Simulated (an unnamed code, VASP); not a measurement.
# TaSeS: VASP beside the unnamed code, part 2 of 2

Wanted: the spread between two codes on one cell, functional and k mesh. Of the first pair: The structure shown is the start of the unnamed-code relaxation below; VASP solves that cell, so the two are compared at the walk's first step.

VASP 6.6.1 and the unnamed code.

So far: The starting structure; the unnamed code: relaxation, PBE; VASP: single point, PBE, start cell, pair 1.

**3. VASP: single point, PBE, start cell, pair 1 (continued)**

Level of this step: PBE; plane waves and PAW (Ta_pv, Se, S) (VASP).

Numbers of over 12 decimals in the logs are rounded to 6 here.

OUTCAR, selected parts (step 3):

```text
ion  position               nearest neighbor table
   1  0.667  0.667  0.316-   2 2.56   2 2.56   2 2.56   3 2.56   3 2.56   3 2.56
   2  0.000  0.000  0.369-   1 2.56   1 2.56   1 2.56
   3  0.000  0.000  0.263-   1 2.56   1 2.56   1 2.56

  LATTYP: Found a hexagonal cell.
 ALAT       =     3.4561999995
 C/A-ratio  =     8.7446296523

 Subroutine GETGRP returns: Found  6 space group operations
 (whereof  6 operations were pure point group operations)

The static configuration has the point symmetry C_3v.

 Found     12 irreducible k-points:

   k-points           NKPTS =     12   k-points in BZ     NKDIM =     12   number of bands    NBANDS=     17

   dimension x,y,z NGX =    24 NGY =   24 NGZ =  200
   dimension x,y,z NGXF=    48 NGYF=   48 NGZF=  400

   ENCUT  =  400.0 eV  29.40 Ry    5.42 a.u.   5.64  5.64 49.29*2*pi/ulx,y,z

   NELECT =      23.0000    total number of electrons

 k-points in reciprocal lattice and weights: Automatic mesh
   0.00000000  0.00000000  0.00000000       0.012
   0.11111111  0.00000000  0.00000000       0.074
   0.22222222  0.00000000  0.00000000       0.074
   0.33333333  0.00000000  0.00000000       0.074
   0.44444444  0.00000000  0.00000000       0.074
   0.22222222  0.11111111  0.00000000       0.074
   0.33333333  0.11111111  0.00000000       0.148
   0.44444444  0.11111111  0.00000000       0.148
  -0.44444444  0.11111111  0.00000000       0.074
   0.44444444  0.22222222  0.00000000       0.074
  -0.44444444  0.22222222  0.00000000       0.148
  -0.33333333  0.33333333  0.00000000       0.025

 dipolmoment           0.000000      0.000000     -0.036810 electrons x Angstroem

 average (electrostatic) potential at core
       1 -46.8767       2 -61.6277       3 -94.7370

 E-fermi :  -3.7110

 k-point     1 :       0.0000    0.0000    0.0000
  band No.  band energies     occupation
    ...
      7      -5.9713      2.00000
      8      -5.9713      2.00000
      9      -5.0980      2.00000
     10      -4.8989      2.00000
     11      -4.8989      2.00000
     12      -2.7618      0.00000
     13      -0.8298      0.00000
     14      -0.8298      0.00000
     15      -0.2501      0.00000
     16      -0.2501      0.00000
    ...

 k-point     2 :       0.1111    0.0000    0.0000
  band No.  band energies     occupation
    ...
      7      -6.4681      2.00000
      8      -5.8384      2.00000
      9      -5.6681      2.00000
     10      -5.1489      2.00000
     11      -4.6732      2.00000
     12      -2.9432      0.00000
     13      -0.9266      0.00000
     14      -0.7539      0.00000
     15      -0.5731      0.00000
     16      -0.1305      0.00000
    ...

 k-point     3 :       0.2222    0.0000    0.0000
  band No.  band energies     occupation
    ...
      7      -7.4494      2.00000
      8      -6.4834      2.00000
      9      -5.6652      2.00000
     10      -5.5011      2.00000
     11      -4.7946      2.00000
     12      -3.5219      0.04455
     13      -0.8799      0.00000
     14      -0.8409      0.00000
     15      -0.5125      0.00000
     16       0.4122      0.00000
    ...

  Total       -1.0784440     -1.0784440      0.0954383     -0.0000000     -0.0000000      0.0000000
  in kB       -5.5263646     -5.5263645      0.4890630     -0.0000000     -0.0000000      0.0000000
  external PRESSURE =      -3.5212220 kB  Pullay stress =       0.0000000 kB

  energy-cutoff  :      400.00
  volume of cell :      312.66
      direct lattice vectors                 reciprocal lattice vectors
     3.456200000  0.000000000  0.000000000     0.289335108 -0.167047702  0.000000000
     1.728100000  2.993157000  0.000000000     0.000000000  0.334095405  0.000000000
     0.000000000  0.000000000 30.223189000     0.000000000  0.000000000  0.033087177

 POSITION                                       TOTAL-FORCE (eV/Angst)
 -----------------------------------------------------------------------------------
      3.45620      1.99544      9.55156         0.000000      0.000000     -2.223803
      0.00000      0.00000     11.15650         0.000000      0.000000      1.149401
      0.00000      0.00000      7.94491        -0.000000     -0.000000      1.074402
 -----------------------------------------------------------------------------------
    total drift:                               -0.000000     -0.000000     -0.000324

  FREE ENERGIE OF THE ION-ELECTRON SYSTEM (eV)
  ---------------------------------------------------
  free  energy   TOTEN  =       -22.1009118586 eV

  energy  without entropy=      -22.0799439088  energy(sigma->0) =      -22.09042788

 vacuum level on the upper side and lower side of the slab         1.680         2.324

 total charge
# of ion       s       p       d       tot
------------------------------------------
    1        0.288   6.181   2.251   8.721
    2        1.466   2.407   0.057   3.930
    3        1.353   2.333   0.000   3.685
--------------------------------------------------
tot          3.107  10.922   2.308  16.336

[... 3 further parts left out ...]
```

**4. Comparison**

Known differences besides the potentials themselves: the unnamed code cuts the interaction across the vacuum, VASP repeats the sheet with a dipole correction (LDIPOL); the data sets hold 35 valence electrons in the unnamed code (on its default PAW (the set named soft_2) files) and 23 in VASP; the cutoff is 420 eV in the unnamed code and 400 eV in VASP. Total energies have different zeros and are not compared.

Forces (eV/Å; atoms numbered as in POSCAR):

| atom | unnamed code x, y, z | VASP x, y, z |
| --- | --- | --- |
| Ta1 | 0.000, 0.000, -2.202 | 0.000, 0.000, -2.224 |
| Se2 | 0.000, 0.000, 1.119 | 0.000, 0.000, 1.149 |
| S3 | 0.000, 0.000, 1.083 | 0.000, 0.000, 1.074 |

The forces differ by 13 meV/Å r.m.s., which is 1.4 % of the r.m.s. force of 0.908 eV/Å (both taken over all components). Where the cell holds vacuum, a pressure given here is an average over it and none of the material.

**5. The unnamed code: relaxation, PBE**

This run makes the geometry at which the two programs are then compared.

The structure compared here is the end of the unnamed-code relaxation.

This is the run of step 2 again, met here at its other cell.

**6. VASP: single point, PBE, relaxed cell, pair 2**

The same cell, functional, mesh and smearing now go to VASP, with its own data sets.

INCAR

```
SYSTEM = TaSeS
PREC = Accurate
ENCUT = 400
EDIFF = 1E-06
NELM = 120
ISMEAR = -1
SIGMA = 0.05
LREAL = .FALSE.
ALGO = Normal
GGA = PE
NBANDS = 17
LASPH = .TRUE.
LORBIT = 11
LWAVE = .FALSE.
LCHARG = .FALSE.
ISIF = 2
LDIPOL = .TRUE.
IDIPOL = 3
DIPOL = 0.5 0.5 0.316
LVHAR = .TRUE.
GGA_COMPAT = .FALSE.
NELMDL = -8
```

POSCAR

```
TaSeS
1.0
    3.4082845186     -0.0000000028      0.0000000000
    1.7041422618      2.9516609750      0.0000000000
    0.0000000000      0.0000000000     30.2231892917
Ta Se S
1 1 1
Direct
    0.6666666667      0.6666666667      0.3135982560
    0.0000000000      0.0000000000      0.3706600747
    0.0000000000      0.0000000000      0.2637874819
```

KPOINTS

```
Automatic mesh
0
Gamma
9 9 1
0 0 0
```

PAW data sets: Ta_pv, Se and S (PBE family, release 64).

On the command line:

```
mpirun -np 1 vasp_std
```

Output:

```text
[... set-up lines as in an earlier step ...]
 entering main loop
       N       E                     dE             d eps       ncg     rms          rms(c)
DAV:   1     0.118515196468E+03    0.11852E+03   -0.87802E+03   520   0.771E+02
DAV:   2    -0.104074094049E+02   -0.12892E+03   -0.12700E+03   526   0.181E+02
DAV:   3    -0.234776871139E+02   -0.13070E+02   -0.13024E+02   613   0.579E+01
DAV:   4    -0.236549567600E+02   -0.17727E+00   -0.17675E+00   582   0.814E+00
[...]
DAV:  25    -0.222437580647E+02   -0.22455E-05   -0.45091E-08   361   0.691E-04    0.219E-04
DAV:  26    -0.222437598206E+02   -0.17559E-05   -0.32172E-08   365   0.470E-04    0.901E-05
DAV:  27    -0.222437607320E+02   -0.91142E-06   -0.15672E-08   325   0.327E-04
   1 F= -.22243761E+02 E0= -.22233088E+02  d E =-.213459E-01
```

From OUTCAR (step 6):

```text
  Total        0.0192905      0.0192905      0.0426492      0.0000000     -0.0000000     -0.0000000
  in kB        0.1016512      0.1016512      0.2247391      0.0000000     -0.0000000     -0.0000000
  external PRESSURE =       0.1426805 kB  Pullay stress =       0.0000000 kB

 POSITION                                       TOTAL-FORCE (eV/Angst)
 -----------------------------------------------------------------------------------
      3.40828      1.96777      9.47794         0.000000      0.000000     -0.016334
      0.00000      0.00000     11.20253        -0.000000     -0.000000      0.028489
      0.00000      0.00000      7.97250         0.000000      0.000000     -0.012155
 -----------------------------------------------------------------------------------
    total drift:                                0.000000      0.000000      0.000307

  FREE ENERGIE OF THE ION-ELECTRON SYSTEM (eV)
  ---------------------------------------------------
  free  energy   TOTEN  =       -22.2437607320 eV

  energy  without entropy=      -22.2224147985  energy(sigma->0) =      -22.23308777

[... 1 part as in an earlier step ...]

[... 2 further parts left out ...]
[key lines of the parts left out:]
E-fermi :  -3.5569
```

**7. Differences**

What differs besides the data sets and the points named for the pairs above, as far as they apply: the data sets hold 35 valence electrons in the unnamed code (on its default PAW (the set named soft_2) files) and 23 in VASP. Total energies have different zeros and are not compared.

The largest component of a force difference here is 30 meV/Å. Where the cell holds vacuum, a pressure given here is an average over it and none of the material.

**8. Results**

```
r.m.s. force difference (single point, PBE, start cell, pair 1)   : 1.4 % of the r.m.s. force
r.m.s. force difference (single point, PBE, relaxed cell, pair 2) : 12 meV/Å
```

The r.m.s. force difference is 12 meV/Å (single point, PBE, relaxed cell, pair 2), at about the 12 meV/Å picked in this series as the mark of a large difference. The data sets hold unlike numbers of valence electrons (35 in the unnamed code and 23 in VASP), so part of the differences may come from the potentials. What causes the difference of the single point, PBE, relaxed cell, pair 2 pair stays open here. Such differences can come from data sets, numerical settings and the points named under the comparisons, not from the functional's error against experiment.

[Lines on the potential files, build, host, timing and source positions are cut from VASP's logs without a mark.]

[Logs are printed without paths, hosts, clocks, repeated set-up lines and the standing remarks that a program may print on its own settings, such as how far it seeks lower states.]

[Hosts, paths, dates, database ids (printed as entryN), source tags and the programs' standing remarks are cut or masked in the printed files.]

[VASP runs that did not converge can be left out without a line of their own.]
